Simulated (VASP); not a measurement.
# HfBe2 (P6/mmm) in VASP: a series of runs

Runs on HfBe2. Level: PBEsol. Tasks: single point.

Everything below comes from runs of VASP 6.6.1. Logs are shortened: lines on timing, memory, paths and dates and some standing lists are left out, and cuts for length are marked.

### Step 1. The cell of the first run

The structure is hexagonal, space group P6/mmm (No. 191). Conventional cell: a = 3.817 Å, b = 3.817 Å, c = 3.201 Å, α = 90.00°, β = 90.00°, γ = 120.00°. Within 3.6 Å of Hf (site symmetry 6/mmm) lie 12 Be at 2.72 Å and 2 Hf at 3.20 Å. Within 2.9 Å of Be (site symmetry -6m2) lie 3 Be at 2.20 Å and 6 Hf at 2.72 Å.

### Step 2. Single point, PBEsol

INCAR

```
PREC = Accurate
ENCUT = 520
EDIFF = 1E-6
ISMEAR = 1
SIGMA = 0.05
LREAL = F
LASPH = T
NELM = 80
ALGO = Normal
ISIF = 2
LWAVE = F
LCHARG = T
GGA = PS
LELF = T
LVHAR = T
NBANDS = 14
```

KPOINTS

```
Automatic mesh
0
Gamma
  9 9 9
```

POSCAR

```
HfBe2
1.0
    3.8169232259      0.0000000000      0.0000000000
   -1.9084616129      3.3055494345      0.0000000000
    0.0000000000      0.0000000000      3.2013477839
Hf Be
1 2
Direct
    0.0000000000      0.0000000000      0.0000000000
    0.3333333333      0.6666666667      0.5000000000
    0.6666666667      0.3333333333      0.5000000000
```

Potentials or basis: VASP PAW PBE potentials, release 64 (Hf_pv, Be).

On the command line:

```sh
$ cat potpaw_PBE.64/Hf_pv/POTCAR potpaw_PBE.64/Be/POTCAR > POTCAR
$ mpirun -np 1 vasp_std > vasp.out
```

OUTCAR:

```text
PREC = Accurate
   ENCUT = 520
   EDIFF = 1E-6
   ISMEAR = 1
   LREAL = F
   LASPH = T
   NELM = 80
   ISIF = 2
   GGA = PS

 ion  position               nearest neighbor table
   1  0.000  0.000  0.000-   2 2.72   2 2.72   3 2.72   3 2.72   2 2.72   3 2.72   2 2.72   3 2.72
                             3 2.72   3 2.72   2 2.72   2 2.72
   2  0.333  0.667  0.500-   3 2.20   3 2.20   3 2.20   1 2.72   1 2.72   1 2.72   1 2.72   1 2.72
                             1 2.72
   3  0.667  0.333  0.500-   2 2.20   2 2.20   2 2.20   1 2.72   1 2.72   1 2.72   1 2.72   1 2.72
                             1 2.72

  LATTYP: Found a hexagonal cell.
 ALAT       =     3.8169232259
 C/A-ratio  =     0.8387246990

  Lattice vectors:

 A1 = (   3.8169232259,   0.0000000000,   0.0000000000)
 A2 = (  -1.9084616129,   3.3055494345,   0.0000000000)
 A3 = (   0.0000000000,   0.0000000000,   3.2013477839)

Analysis of symmetry for initial positions (statically):
=====================================================================
 Subroutine PRICEL returns:
 Original cell was already a primitive cell.

 Routine SETGRP: Setting up the symmetry group for a
 hexagonal supercell.

 Subroutine GETGRP returns: Found 24 space group operations
 (whereof 24 operations were pure point group operations)
 out of a pool of 24 trial point group operations.

The static configuration has the point symmetry D_6h.

Analysis of symmetry for dynamics (positions and initial velocities):
=====================================================================
 Subroutine PRICEL returns:
 Original cell was already a primitive cell.

 Routine SETGRP: Setting up the symmetry group for a
 hexagonal supercell.

 Subroutine GETGRP returns: Found 24 space group operations
 (whereof 24 operations were pure point group operations)
 out of a pool of 24 trial point group operations.

The dynamic configuration has the point symmetry D_6h.

 Subroutine INISYM returns: Found 24 space group operations
 (whereof 24 operations are pure point group operations),
 and found     1 'primitive' translations

----------------------------------------------------------------------------------------

                                     Primitive cell

  volume of cell :      40.3915

  direct lattice vectors                    reciprocal lattice vectors
     3.816923226  0.000000000  0.000000000     0.261991122  0.151260784  0.000000000
    -1.908461613  3.305549435  0.000000000     0.000000000  0.302521569  0.000000000
[... 93 lines left out ...]
   ISIF   =      2    stress and relaxation
   ISYM   =      2    0-nonsym 1-usesym 2-fastsym
   POTIM  = 0.5000    time-step for ionic-motion
   TEBEG  =    0.0;   TEEND  =   0.0 temperature during run
   PSTRESS=    0.0 pullay stress
   NELECT =      14.0000    total number of electrons
   NUPDOWN=      -1.0000    fix difference up-down
   EMIN   =  10.00;   EMAX   =-10.00  energy-range for DOS
   EFERMI =   0.00;   METHOD = LEGACY
   ISMEAR =     1;   SIGMA  =   0.05  broadening in eV -4-tet -1-fermi 0-gaus
   EFERMI_NEDOS =   21; number of points for ismear=-14 and -15
   IALGO  =     38    algorithm
   IMIX   =      4    mixing-type and parameters
     AMIX     =   0.40;   BMIX     =  1.00
     AMIX_MAG =   1.60;   BMIX_MAG =  1.00
  volume/ion in A,a.u.               =      13.46        90.86
  Fermi-wavevector in a.u.,A,eV,Ry     =   1.149973  2.173133 17.992851  1.322437
  Thomas-Fermi vector in A             =   2.286639
   LORBIT       =      0    0 simple, 1 ext, 2 COOP (PROOUT), +10 PAW based schemes
   GGA     = PS    functional components
   LHFCALC =     F    Hartree Fock is set to
   AEXX    =    0.0000 exact exchange contribution
   IVDW    =     0    specifies the selected vdW correction
   LEPSILON=     F    determine dielectric tensor
   LRPA    =     F    only Hartree local field effects (RPA)
 non-spin polarized calculation
 Methfessel and Paxton  Order N= 1 SIGMA  =   0.05
  energy-cutoff  :      520.00
  volume of cell :       40.39
 maximum number of plane-waves:      1099
   NGX = 15   NGY = 15   NGZ = 11

 number of electron      13.9999998 magnetization

 Free energy of the ion-electron system (eV)
  ---------------------------------------------------
  ext. energy  EPLUGINS =         0.00000000
  ---------------------------------------------------
  free energy    TOTEN  =       -18.95017712 eV

  energy without entropy =      -18.94995525  energy(sigma->0) =      -18.95010316

 E-fermi :   4.2367     XC(G=0): -10.8499

 val. band max:        4.2306028061   @ k =   0.1111   0.0000   0.4444
 cond. band min:       4.2574705282   @ k =   0.1111   0.0000   0.3333
 fundamental gap:      0.0268677220
 Fermi energy:         4.2366938328

 k-point     1 :       0.0000    0.0000    0.0000
  band No.  band energies     occupation
      1     -25.7377      2.00000
      2     -25.7377      2.00000
      3     -25.4768      2.00000
      4      -3.6850      2.00000
      5       3.2670      2.00000
      6       3.2670      2.00000
      7       3.8414      2.00000
      8       7.9909      0.00000
      9       8.6562      0.00000
     10       8.6562      0.00000
     11       9.7789      0.00000
     12       9.7789      0.00000
     13      10.2314      0.00000
     14      12.4352      0.00000
[... 377 lines left out ...]
      1     -25.8052      2.00000
      2     -25.8051      2.00000
      3     -25.5114      2.00000
      4       0.4151      2.00000
      5       0.5742      2.00000
      6       0.5742      2.00000
      7       5.6298      0.00000
      8       5.6298      0.00000
      9       6.4987      0.00000
     10       8.2076      0.00000
     11       8.2076      0.00000
     12      13.8741      0.00000
     13      13.8802      0.00000
     14      13.8802      0.00000

 [... further k-points ...]
[... 5 lines left out ...]
  --------------------------------------------------------------------------------------
  -------------------------------------------------------------------------------------
  Total       -1.3702591     -1.3702566     -1.6419953     -0.0000000      0.0000000      0.0000000
  in kB      -54.3529771    -54.3528770    -65.1317230     -0.0000000      0.0000000      0.0000000
  external PRESSURE =     -57.9458590 kB  Pullay stress =       0.0000000 kB

 VOLUME and BASIS-vectors are now :
 -----------------------------------------------------------------------------
  energy-cutoff  :      520.00
  volume of cell :       40.39
      direct lattice vectors                 reciprocal lattice vectors
     3.816923226  0.000000000  0.000000000     0.261991122  0.151260784  0.000000000
    -1.908461613  3.305549435  0.000000000     0.000000000  0.302521569  0.000000000
     0.000000000  0.000000000  3.201347784     0.000000000  0.000000000  0.312368436

 POSITION                                       TOTAL-FORCE (eV/Angst)
 -----------------------------------------------------------------------------------
      0.00000      0.00000      0.00000         0.000000      0.000000      0.000000
     -0.00000      2.20370      1.60067         0.000000      0.000000      0.000000
      1.90846      1.10185      1.60067        -0.000000     -0.000000      0.000000
 -----------------------------------------------------------------------------------
    total drift:                               -0.000000      0.000000      0.000000

  FREE ENERGIE OF THE ION-ELECTRON SYSTEM (eV)
  ---------------------------------------------------
  free  energy   TOTEN  =       -18.9501771193 eV

  energy  without entropy=      -18.9499552482  energy(sigma->0) =      -18.95010316
```

Run time: 16 s. Hardware: 1 thread of Intel Xeon Platinum 8375C at 2.90GHz (Ice Lake), shared host; peak memory 0.17 GiB.

Results:

- Free energy: -18.9502 eV
- Pressure: -5.8 GPa
- Band gap on the k mesh: zero (band 7 reaches 6.28 eV, above the bottom of band 8 at 3.40 eV)

Caveat: the PAW data sets were made with another functional, which shifts forces and pressure a little; spin-orbit coupling is left out, which moves the levels of the heavy elements.

### Step 3. Single point, PBEsol

This run uses another cell than the first one, of 13.86 Å³/atom, 1.029 times its volume.

INCAR

```
ALGO = Normal ; EDIFF = 1E-7
ENCUT = 520 ; GGA = PS
ISIF = 2 ; ISMEAR = 1
LASPH = True ; LCHARG = False
LREAL = False ; LWAVE = False
NBANDS = 14 ; NELM = 80
PREC = Accurate ; SIGMA = 0.05
```

KPOINTS

```
k-points
0
Gamma
  9 9 9
```

POSCAR

```
HfBe2
1.0
    3.8536266623      0.0000000000      0.0000000000
   -1.9268133312      3.3373355136      0.0000000000
    0.0000000000      0.0000000000      3.2321318626
Hf Be
1 2
Direct
    0.0000000000      0.0000000000      0.0000000000
    0.3333333333      0.6666666667      0.5000000000
    0.6666666667      0.3333333333      0.5000000000
```

Potentials or basis: VASP PAW PBE potentials, release 64 (Hf_pv, Be).

On the command line:

```sh
$ cat potpaw_PBE.64/Hf_pv/POTCAR potpaw_PBE.64/Be/POTCAR > POTCAR
$ mpirun -np 1 vasp_std > vasp.out
```

It took 21 s on 1 thread of Intel Xeon Platinum 8375C at 2.90GHz (Ice Lake), shared host; peak memory 0.18 GiB.

Results (log left out):

```yaml
Free_energy: -18.8963 eV
Pressure: -8.8 GPa
Band_gap_on_the_k_mesh: zero (band 7 reaches 6.07 eV, above the bottom of band 8 at 3.19 eV)
```

Stress tensor (GPa, compression positive):
```
-8.42  0.00  0.00
 0.00 -8.42  0.00
 0.00  0.00 -9.63
```

Levels at points of the mesh, in eV from the Fermi level:
```csv
k point,band 3,band 4,band 5,band 6,band 7,band 8,band 9,band 10,band 11,band 12
"(0.00, 0.00, 0.00)",-29.85,-7.84,-0.94,-0.94,-0.37,3.66,4.27,4.27,5.39,5.39
```

Caveat: the PAW data sets were made with another functional, which shifts forces and pressure a little; spin-orbit coupling is left out, which moves the levels of the heavy elements.
